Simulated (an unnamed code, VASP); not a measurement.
# MoP: VASP beside the unnamed code

Wanted: the spread between two codes on one cell, functional and k mesh. The cell comes out of the VASP series on this material, whose earlier steps may have relaxed, scaled or displaced it; both programs get it as it stands.

Program: the unnamed code. Level of theory: plane waves, with VASP 6.6.1 beside it; zone-centre phonons at PBEsol. Results are calculated unless marked as measured.

**1. Starting point**

Symmetry: P-6m2, No. 187, hexagonal system. Conventional cell: a = 3.199 Å, b = 3.199 Å, c = 3.182 Å, α = 90.00°, β = 90.00°, γ = 120.00°. Nearest to Mo lie 6 P at 2.44 Å. P has 6 Mo at 2.44 Å nearest. Farther neighbours are not listed.

Structure file:

```cif
data_structure
_symmetry_space_group_name_H-M 'P 1'
_symmetry_Int_Tables_number 1
_cell_length_a 3.1992
_cell_length_b 3.1992
_cell_length_c 3.1824
_cell_angle_alpha 90.000
_cell_angle_beta 90.000
_cell_angle_gamma 120.000
_cell_volume 28.21
loop_
_atom_site_label
_atom_site_type_symbol
_atom_site_fract_x
_atom_site_fract_y
_atom_site_fract_z
_atom_site_occupancy
Mo1 Mo 0.00000 0.00000 0.00000 1
P2 P 0.33333 0.66667 0.50000 1
```

**2. The unnamed code: zone-centre phonons, PBEsol**

The unnamed code runs on its default PAW (the set named soft_2) files.

Second derivatives magnify differences that forces hide, and they need a tight electronic threshold.

input.yaml reads:

```yaml
crystal:
  lattice:
    - [3.1992169791, 0.0, 0.0]
    - [-1.5996084895, 2.7706031761, 0.0]
    - [0.0, 0.0, 3.1824199546]
  atoms:
    - { symbol: Mo, position: [0.0, 0.0, 0.0] }
    - { symbol: P, position: [0.3333333333, 0.6666666667, 0.5] }
hamiltonian:
  xc: pbesol
  pseudopotentials: { kind: paw }
kpoints:
  mp_grid: { grid: [14, 14, 12] }
scf:
  occupations: { method: methfessel_paxton, width: 0.2 }
phonons:
  method: dfpt
  qpoints: [[0, 0, 0]]
```

Run with:

```bash
$ dft run input.yaml --threads 4 --pin off --max-ram 9216MiB --backend cpu --events-out ev --progress --plain --runs-dir out
```

Numbers of over 12 decimals in the logs are rounded to 6 here.

The program printed:

```text
zone centre: on kpoints.mp_grid the ground state, and the responses unless they are solved on pairs of k-points, stand on 399 of the mesh's 2352 k-points, reduced under 4 symmetry operations, with k and −k counted as one. Each operation leaves every solved displacement unchanged or reverses it
Engine: dft, aarch64-unknown-linux-gnu
Pseudopotentials: kind: paw
Pseudopotential: Mo, paw, valence charge 14, recommended cutoff 420 eV (normal), Mo.paw
Pseudopotential: P, paw, valence charge 5, recommended cutoff 420 eV (normal), P.paw
Functional definition: PBEsol
  exchange = pbesol_x
  correlation = pbesol_c
Crystal: 2 atoms, lattice volume = 28.208 Å³
Basis set: ecut = 420 eV, 551 PW (Γ), exchange–correlation on 48×48×48 points (8 copies of the dense FFT grid, shifted against one another)
Bands: 14, of which v1, the nominal top of the filled ones, is band 10 counted from 1 (9 counted from 0)
Symmetry: 12 space group operations
k-points: 399 of 2352 (irreducible under 4 space group operations, time reversal used)
Non-local potential: Mo, projectors of the file, l = 0: 3, l = 1: 2, l = 2: 2, l = 3: 1
Non-local potential: P, projectors of the file, l = 0: 2, l = 1: 2, l = 2: 2
PAW form: soft (Blöchl's): semilocal exchange-correlation on the pseudo side does not see the compensation charge
PAW frozen core: Mo, regenerated for the run's functional, and the local potential with it (the file was generated under x = pbe(κ = 0.804, μ = 0.219515), c = pbe(β = 0.066725))
PAW frozen core: P, regenerated for the run's functional, and the local potential with it (the file was generated under x = pbe(κ = 0.804, μ = 0.219515), c = pbe(β = 0.066725))
PAW one-centre angular grid: Mo, 590 points (default); XC on 64 Gauss nodes
PAW one-centre angular grid: P, 110 points (default); XC on 64 Gauss nodes
Initial density: superposition of atomic densities (neutral atoms: chi_scale 0, normalization atom), corrected by the library's trained network
Initial wavefunctions: pseudopotential atomic-orbital guess
Functional: x = pbesol(κ = 0.804, μ = 0.123457), c = pbesol(β = 0.046)
SCF iter   1: F=—  HF=-5639.036440 eV  |F-HF|=—  |Δ(HF+E_count)|=         —  Δρ=7.41e-3  dr2=6.36e-3  ethr=1.77e-3  ⟨swp⟩=5.0  Hψ=32009  notcnv=0
preconditioner: auto → none  [metal: Δε(μ)=0.008 eV  Ē_g=8.954 eV  σ=0.200 eV  W_gap=0.03  n_scr=8 (ndim 8)  ℏωp=23.2 eV  f_vac=0.000  D(μ)=0.72/eV (n_scr^D=2)  sad-step TF]
SCF iter   2: F=—  HF=-5639.036239 eV  |F-HF|=—  |Δ(HF+E_count)|=   2.01e-4  S|Δr|=    0.00e0  Δρ=4.29e-3  dr2=2.32e-3  ethr=3.35e-5  ⟨swp⟩=1.1  Hψ=8811  notcnv=0
SCF iter   3: F=—  HF=-5639.036270 eV  |F-HF|=—  |Δ(HF+E_count)|=   3.11e-5  S|Δr|=    0.00e0  Δρ=2.27e-4  dr2=9.30e-6  ethr=1.22e-5  ⟨swp⟩=2.3  Hψ=8117  notcnv=0
SCF iter   4: F=—  HF=-5639.036269 eV  |F-HF|=—  |Δ(HF+E_count)|=   9.81e-7  S|Δr|=    0.00e0  Δρ=4.12e-5  dr2=3.40e-7  ethr=4.89e-8  ⟨swp⟩=2.2  Hψ=9019  notcnv=0
SCF iter   5: F=—  HF=-5639.036270 eV  |F-HF|=—  |Δ(HF+E_count)|=   1.04e-6  S|Δr|=    0.00e0  Δρ=6.71e-6  dr2=9.47e-9  ethr=1.79e-9  ⟨swp⟩=2.6  Hψ=9305  notcnv=0
SCF iter   6: F=—  HF=-5639.036270 eV  |F-HF|=—  |Δ(HF+E_count)|=   1.90e-9  S|Δr|=    0.00e0  Δρ=1.35e-6  dr2=2.63e-10  ethr=4.98e-11  ⟨swp⟩=2.8  Hψ=9440  notcnv=0
SCF iter   7: F=-5639.036270 eV  HF=-5639.036270 eV  |F-HF|=0.00e0  |Δ(HF+E_count)|=  2.91e-11  S|Δr|=    0.00e0  Δρ=2.22e-7  dr2=4.55e-12  ethr=1.00e-12  ⟨swp⟩=6.7  Hψ=24595  notcnv=0
SCF 1 converged in 7 iterations: F = -5639.036270 eV  dr2 = 4.55e-12
  greatest PAW one-centre occupation: 0.999 electrons in one spin orbital (limit 2), on the Mo atom at site 0 (counted from 0), in its partial waves of l = 0
DFPT response loops at Γ: preconditioner auto → Kerker (q_TF=auto, 2.554 Å⁻¹) (partly filled bands, converged f_vac=0.000); β = 1.00, the filter's whole step (`scf.mixing.beta` (0.50) is not read by the response loops under this deck's `scf.mixing.preconditioner`; to damp them name `kerker` or `kerker_dos`, under which they read `scf.mixing.beta`, and type it under 1.00, their step now; both keys bind the ground state too); Broyden in place of MSR1
SCF converged after 7 iterations
Stability not checked: this state was not tested for a lower state beside it, because cold or Methfessel-Paxton smearing, or corrected tetrahedra, fill the levels in a way that the test cannot read (fill_not_monotonic; see scf.lower_state_search)
Free energy (F): -5639.036270 eV
Harris-Foulkes:  -5639.036270 eV  (|F-HF|=0.00e0)
Internal energy: -5639.037323 eV  (E = F + TS)
E sigma→0 (E₀):  -5639.036533 eV
Entropy (-TS):   0.001053 eV (0.526 meV/atom)
Fermi energy:    17.509816 eV
Step filling:    the computed levels leave a gap of 0.0000 eV = 0.0 smearing widths at the electron count; against every level under it full and every level over it empty, smearing changes F+E_penalty+E_count by +0.683 meV and its σ→0 estimate by +0.420 meV
--- Per-component energies (eV) ---
  E_band       = -57.777833
  E_kinetic    = 518.359933
  E_local      = -1014.085412  (includes V_loc(G=0)·N_el)
  E_nonlocal   = 178.510371
  E_hartree    = 352.873887
  E_xc         = -246.441758
  E_vxc        = -293.171110  (∫ρ·V_xc dr)
  E_paw        = -3698.273633  (= ΣΔE_a)
  E_vpaw       = -153.139453  (= ΣTr[D̂ρ^β])
  E_aug_tail   = 0.000045  (compensation charges beyond the density's cutoff)
  E_ewald      = -1730.236151
  E_core_change = 0.255395  (= ΣΔE_core)
  E_smearing   = 0.001053  (= −TS)
  E_closure    = 0.000000  (closes the sum)
  Σ components = -5639.036270   (vs F -5639.036270, Δ=0.00e0)
--- Band table (eV; the first three rows and the last of 399) ---
  k-point 0: bands = [... 6 lower, 14.1831, 14.1831, 16.7855, 17.8036, 17.8036, 21.7439, 21.7439, 23.1083]
  k-point 1: bands = [... 6 lower, 14.2368, 14.2368, 16.7296, 17.5114, 17.5114, 21.9773, 21.9773, 23.2006]
  k-point 2: bands = [... 6 lower, 14.3876, 14.3876, 16.7735, 16.8931, 16.8931, 22.2007, 22.2007, 23.4572]
  k-point 398: bands = [... 6 lower, 11.5421, 14.0587, 15.6568, 19.3018, 19.7213, 20.6882, 23.0566, 23.5408]
--- Phonons (Γ-DFPT): 4 representative perturbations + reference, on 399 of 2352 k-points (Σ response iterations 12) ---
  k mesh reduced under 4 symmetry operations, with k and −k counted as one. Each operation leaves every solved displacement unchanged or reverses it
  ASR residual: 1.068e-4 → 0.000e0 eV/Å²; symmetrization residual: 4.270e-6 eV/Å²
  ASR residual per site (eV/Å²): 1.07e-4 1.25e-5
  Γ frequencies (cm⁻¹): 0.00 0.00 0.00 409.27 410.37 410.37
  non-analytic LO–TO correction: not included (Born effective charges unavailable; polar crystals: no LO–TO splitting at Γ)
--- Phonons (arbitrary-q DFPT): 1 explicit q-point ---
  q = [0, 0, 0] (of the zone-centre solve; hermiticity 5.89e-7, symmetrization 2.90e-11): -0.00 -0.00 0.00 409.27 410.37 410.37
  sum rule: each row above includes the acoustic sum rule's correction from the zone centre's row sums; it moved no ω² by more than (0.55 cm⁻¹)²
```

The job ended after 19 s (4 threads of Arm Neoverse V1, shared host; peak memory 0.72 GiB; 70 s of CPU time).

The column dr2 measures how far the density is from self-consistency, as an energy; F and HF (Harris–Foulkes) agree once it is small.

(Part 1 of 2 ends here.)

[Lines on the potential files, build, host, timing and source positions are cut from VASP's logs without a mark.]

[Logs are printed without paths, hosts, clocks, repeated set-up lines and the standing remarks that a program may print on its own settings, such as how far it seeks lower states.]

[Hosts, paths, dates, database ids (printed as entryN), source tags and the programs' standing remarks are cut or masked in the printed files.]
